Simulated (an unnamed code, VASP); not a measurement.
# CsI: VASP beside the unnamed code, part 2 of 2

One calculation is typed for both programs; each brings its own data sets. How far apart do they land? The cell is taken from a series of runs on this material, whose earlier steps may have relaxed, scaled, displaced or heated it; both programs get it as it stands.

VASP 6.6.1 and the unnamed code.

So far. Step 2 (VASP: single point, PBE): The run ends at a pressure of 0.78 GPa.

### Step 3. The unnamed code: single point, PBE

Level of this step: the unnamed code beside VASP: Kohn-Sham DFT, plane waves, PBE (unnamed code).

Unnamed-code runs on PAW files that the input asks for by source.

The same cell, functional, mesh and smearing now go to the unnamed code, which takes its cutoff from its data sets.

input.yaml reads:

```yaml
crystal:
  lattice:
    - [9.1334, 0.0, 4.5667]
    - [4.5667, 9.1334, 0.0]
    - [0.0, 4.5667, 9.1334]
  atoms:
    - { symbol: Cs, position: [0.0, 0.0, 0.0] }
    - { symbol: Cs, position: [0.3333333333, 0.3333333333, 0.3333333333] }
    - { symbol: Cs, position: [0.4444444444, 0.1111111111, 0.7777777778] }
    - { symbol: Cs, position: [0.1111111111, 0.7777777778, 0.4444444444] }
    - { symbol: Cs, position: [0.2222222222, 0.5555555556, 0.8888888889] }
    - { symbol: Cs, position: [0.7777777778, 0.4444444444, 0.1111111111] }
    - { symbol: Cs, position: [0.8888888889, 0.2222222222, 0.5555555556] }
    - { symbol: Cs, position: [0.5555555556, 0.8888888889, 0.2222222222] }
    - { symbol: Cs, position: [0.6666666667, 0.6666666667, 0.6666666667] }
    - { symbol: I, position: [0.1666666667, 0.1666666667, 0.1666666667] }
    - { symbol: I, position: [0.5, 0.5, 0.5] }
    - { symbol: I, position: [0.6111111111, 0.2777777778, 0.9444444444] }
    - { symbol: I, position: [0.2777777778, 0.9444444444, 0.6111111111] }
    - { symbol: I, position: [0.3888888889, 0.7222222222, 0.0555555556] }
    - { symbol: I, position: [0.9444444444, 0.6111111111, 0.2777777778] }
    - { symbol: I, position: [0.0555555556, 0.3888888889, 0.7222222222] }
    - { symbol: I, position: [0.7222222222, 0.0555555556, 0.3888888889] }
    - { symbol: I, position: [0.8333333333, 0.8333333333, 0.8333333333] }
kpoints:
  mp_grid: { grid: [4, 4, 4] }
scf:
  occupations: { method: fermi_dirac, width: 0.02 }
  n_extra_bands: 13
hamiltonian:
  xc: pbe
  pseudopotentials: { kind: paw, source: dft }
output:
  forces: true
  core_levels:
    shells: { Cs: ["3d"], I: ["3d"] }
    counted_from: conduction_bottom
    add_spin: false
```

Started as:

```sh
$ dft run input.yaml --threads 4 --pin off --max-ram 16384MiB --backend cpu --events-out ev --progress --plain --runs-dir out
```

Numbers of over 12 decimals in the logs are rounded to 6 here.

What it wrote:

```text
scf.n_extra_bands = 13 over 117 filled bands (N_el = 234.0): the run solves 130 bands
Engine: dft, x86_64-unknown-linux-gnu
Pseudopotentials: kind: paw
Pseudopotential: Cs, paw, valence charge 9, recommended cutoff 520 eV (normal), Cs.paw
Pseudopotential: I, paw, valence charge 17, recommended cutoff 520 eV (normal), I.paw
Functional definition: PBE
  parameter kappa = 0.804
  parameter beta = 0.066725
  exchange = pbe_x(kappa = kappa, mu = beta*pi^2/3)
  correlation = pbe_c(beta = beta)
Crystal: 18 atoms, lattice volume = 857.136 Å³
Basis set: ecut = 520 eV, 23009 PW (Γ), exchange–correlation on 160×160×160 points (8 copies of the dense FFT grid, shifted against one another)
Bands: 130, of which v1, the nominal top of the filled ones, is band 117 counted from 1 (116 counted from 0)
Symmetry: 54 space group operations
Space group: Pm-3m (ITA 221), of the structure as read, at distance tolerance 9.5e-5 Å
k-points: 14 of 64
Non-local potential: Cs, projectors of the file, l = 0: 3, l = 1: 2, l = 2: 2, l = 3: 3
Non-local potential: I, projectors of the file, l = 0: 2, l = 1: 2, l = 2: 3, l = 3: 2
PAW form: soft (Blöchl's): semilocal exchange-correlation on the pseudo side does not see the compensation charge
PAW one-centre angular grid: Cs, 194 points (default); XC on 64 Gauss nodes
PAW one-centre angular grid: I, 590 points (default); XC on 64 Gauss nodes
Initial density: superposition of atomic densities (chi_scale 0.1, normalization cell, long waves kept (reshape's long-wave potential 0.00 eV rms))
Initial wavefunctions: pseudopotential atomic-orbital guess
Functional: x = pbe(κ = 0.804, μ = 0.219515), c = pbe(β = 0.066725)
SCF iter   1: F=—  HF=-118941.934270 eV  |F-HF|=—  |Δ(HF+E_count)|=         —  Δρ=3.33e-2  dr2=2.54e1  ethr=3.10e-3  ⟨swp⟩=24.6  Hψ=16209  notcnv=0  defer=3
preconditioner: auto → Resta (q_TF=auto, 2.197 Å⁻¹)  ε∞=3.2  [insulator: Δε(μ)=2.408 eV  Ē_g=9.546 eV  σ=0.020 eV  W_gap=1.00  n_scr=154 (ndim 8)  ℏωp=14.2 eV  f_vac=0.000  D(μ)=0.00/eV (n_scr^D=0)  ε∞_Penn≈3.2]
SCF iter   2: F=—  HF=-118933.104825 eV  |F-HF|=—  |Δ(HF+E_count)|=    8.83e0  Δρ=1.24e-2  dr2=3.73e0  ethr=3.10e-3  ⟨swp⟩=5.9  Hψ=4825  notcnv=0  defer=78
SCF iter   3: F=—  HF=-118931.434621 eV  |F-HF|=—  |Δ(HF+E_count)|=    1.67e0  Δρ=3.73e-3  dr2=2.08e-1  ethr=1.60e-3  ⟨swp⟩=5.9  Hψ=3898  notcnv=0  defer=78
SCF iter   4: F=—  HF=-118931.436399 eV  |F-HF|=—  |Δ(HF+E_count)|=   1.78e-3  Δρ=1.34e-3  dr2=1.73e-2  ethr=8.89e-5  ⟨swp⟩=6.9  Hψ=5957  notcnv=0  defer=79
SCF iter   5: F=—  HF=-118931.445626 eV  |F-HF|=—  |Δ(HF+E_count)|=   9.23e-3  Δρ=2.13e-4  dr2=6.19e-4  ethr=7.40e-6  ⟨swp⟩=5.6  Hψ=4325  notcnv=0  defer=87
SCF iter   6: F=—  HF=-118931.446440 eV  |F-HF|=—  |Δ(HF+E_count)|=   8.13e-4  Δρ=6.33e-5  dr2=4.53e-5  ethr=2.65e-7  ⟨swp⟩=3.7  Hψ=4151  notcnv=0  defer=87
SCF iter   7: F=—  HF=-118931.447037 eV  |F-HF|=—  |Δ(HF+E_count)|=   5.97e-4  Δρ=1.24e-5  dr2=1.38e-6  ethr=1.94e-8  ⟨swp⟩=4.0  Hψ=4385  notcnv=0  defer=87
SCF iter   8: F=-118931.447039 eV  HF=-118931.447039 eV  |F-HF|=1.24e-8  |Δ(HF+E_count)|=   2.07e-6  Δρ=1.38e-6  dr2=1.49e-8  ethr=4.27e-11  ⟨swp⟩=34.6  Hψ=21150  notcnv=0
SCF 1 converged in 8 iterations: F = -118931.447039 eV  dr2 = 1.49e-8
  greatest PAW one-centre occupation: 0.992 electrons in one spin orbital (limit 2), on the I atom at site 17 (counted from 0), in its partial waves of l = 2
── core hole 1/2: 3d of Cs 0 ──
── 3d of Cs 0: 726.734 eV over the cell without the hole, in 12 iterations ──
── core hole 2/2: 3d of I 9 ──
── 3d of I 9: 621.457 eV over the cell without the hole, in 10 iterations ──
SCF converged after 8 iterations
Free energy (F): -118931.447039 eV
Harris-Foulkes:  -118931.447039 eV  (|F-HF|=1.24e-8)
Internal energy: -118931.447039 eV  (E = F + TS)
E sigma→0 (E₀):  -118931.447039 eV
Fermi energy:    5.956400 eV
--- Per-component energies (eV) ---
  E_band       = -3903.240296
  E_kinetic    = 3709.826079
  E_local      = -31960.283139  (includes V_loc(G=0)·N_el)
  E_nonlocal   = 8670.028433
  E_hartree    = 10988.665727
  E_xc         = -2967.086856
  E_vxc        = -2333.620101  (∫ρ·V_xc dr)
  E_paw        = -88994.686362  (= ΣΔE_a)
  E_vpaw       = -3966.527587  (= ΣTr[D̂ρ^β])
  E_aug_tail   = 0.000053  (compensation charges beyond the density's cutoff)
  E_ewald      = -18377.910975
  E_smearing   = -0.000000  (= −TS)
  E_closure    = -0.000000  (closes the sum)
  Σ components = -118931.447039   (vs F -118931.447039, Δ=0.00e0)
--- Forces (eV/Å), atoms counted from 1 ---
  atom   1  Cs     0.00000000    -0.00000000     0.00000000
  atom   2  Cs    -0.00000000    -0.00000000    -0.00000000
  atom   3  Cs    -0.00000000    -0.00000000     0.00000000
  atom   4  Cs    -0.00000000    -0.00000000     0.00000000
  atom   5  Cs     0.00000000    -0.00000000    -0.00000000
  atom   6  Cs     0.00000000     0.00000000     0.00000000
  atom   7  Cs     0.00000000    -0.00000000    -0.00000000
  atom   8  Cs    -0.00000000     0.00000000     0.00000000
  atom   9  Cs    -0.00000000    -0.00000000     0.00000000
  atom  10  I     -0.00000000     0.00000000     0.00000000
  atom  11  I      0.00000000    -0.00000000     0.00000000
  atom  12  I     -0.00000000    -0.00000000     0.00000000
  atom  13  I     -0.00000000    -0.00000000    -0.00000000
  atom  14  I     -0.00000000     0.00000000     0.00000000
  atom  15  I      0.00000000    -0.00000000     0.00000000
  atom  16  I      0.00000000    -0.00000000     0.00000000
  atom  17  I      0.00000000    -0.00000000    -0.00000000
  atom  18  I      0.00000000    -0.00000000     0.00000000
  max |Σ_I F_I| component: 1.07e-24 eV/Å
--- Band table (eV; the first three rows and the last of 14) ---
  k-point 0: bands = [... 113 lower, 3.7660, 3.9122, 3.9122, 3.9122, 7.8865, 8.1920, 8.1920, 9.2429, ... 9 higher]
  k-point 1: bands = [... 113 lower, 3.7791, 3.8535, 3.8741, 3.8820, 8.2485, 8.3334, 8.5031, 8.9586, ... 9 higher]
  k-point 2: bands = [... 113 lower, 3.7733, 3.7733, 3.8151, 3.8151, 8.7068, 8.7068, 8.9920, 8.9920, ... 9 higher]
  k-point 13: bands = [... 113 lower, 3.8520, 3.8520, 3.8520, 3.8520, 8.9299, 8.9299, 8.9299, 8.9299, ... 9 higher]
--- Core levels from the conduction bottom, as differences alone (as output.core_levels.counted_from types it; a hole's nearest image at 10.2 Å) ---
  the holes have no spin, as output.core_levels.add_spin types it
  atom         alike  shell      binding/eV   shift/eV difference/eV images/eV   SCF
  Cs 0             9     3d               –     +0.000       726.734         –    12
  I 9              9     3d               –     +0.000       621.457         –    10
  the dataset of Cs with a 3d hole: scattering error 0.014 eV; free atom: scalar-relativistic, large components (the file's core density is near none of the free atoms compared)
  the two lines of Cs's 3d: 3d3/2 +8.338 eV and 3d5/2 -5.559 eV off its levels, 2 : 3 in strength
  the dataset of I with a 3d hole: scattering error 0.003 eV; free atom: Dirac core, large and small components
  the two lines of I's 3d: 3d3/2 +6.869 eV and 3d5/2 -4.579 eV off its levels, 2 : 3 in strength
```

Elapsed: 8.8 min, on 4 threads of Intel Xeon at 2.50GHz (Skylake/Cascade Lake), shared host; peak memory 4.8 GiB.

In the SCF lines HF is the Harris–Foulkes energy and dr2 the Hartree energy of the density residual, in eV; the loop may stop once dr2 is under the threshold and the program's other checks hold. Hψ counts applications of the Hamiltonian.

### Step 4. Differences

Known differences besides the potentials themselves: the data sets hold 234 valence electrons in the unnamed code (on PAW files that the input asks for by source) and 144 in VASP; the cutoff is 520 eV in the unnamed code and 400 eV in VASP. Total energies have different zeros and are not compared.

Compared:

| quantity | unnamed code | VASP | difference |
| --- | --- | --- | --- |
| gap on the k mesh (eV) | 3.889 | 3.876 | +0.013 |

A gap on the mesh is an upper bound, since the band edges may lie between its points.

### Step 5. Outcome

* difference in gap on the k mesh (single point, PBE): 0.013 eV

The difference in gap on the k mesh is 0.013 eV (single point, PBE), within the 0.08 eV picked in this series as the mark of a large difference. The data sets hold unlike numbers of valence electrons (234 in the unnamed code and 144 in VASP), so part of the differences may come from the potentials. Such differences can come from data sets, numerical settings and the points named under the comparisons, not from the functional's error against experiment.

[Lines on the potential files, build, host, timing and source positions are cut from VASP's logs without a mark.]

[Logs are printed without paths, hosts, clocks, repeated set-up lines and the standing remarks that a program may print on its own settings, such as how far it seeks lower states.]

[Hosts, paths, dates, database ids (printed as entryN), source tags and the programs' standing remarks are cut or masked in the printed files.]

[VASP runs that did not converge can be left out without a line of their own.]
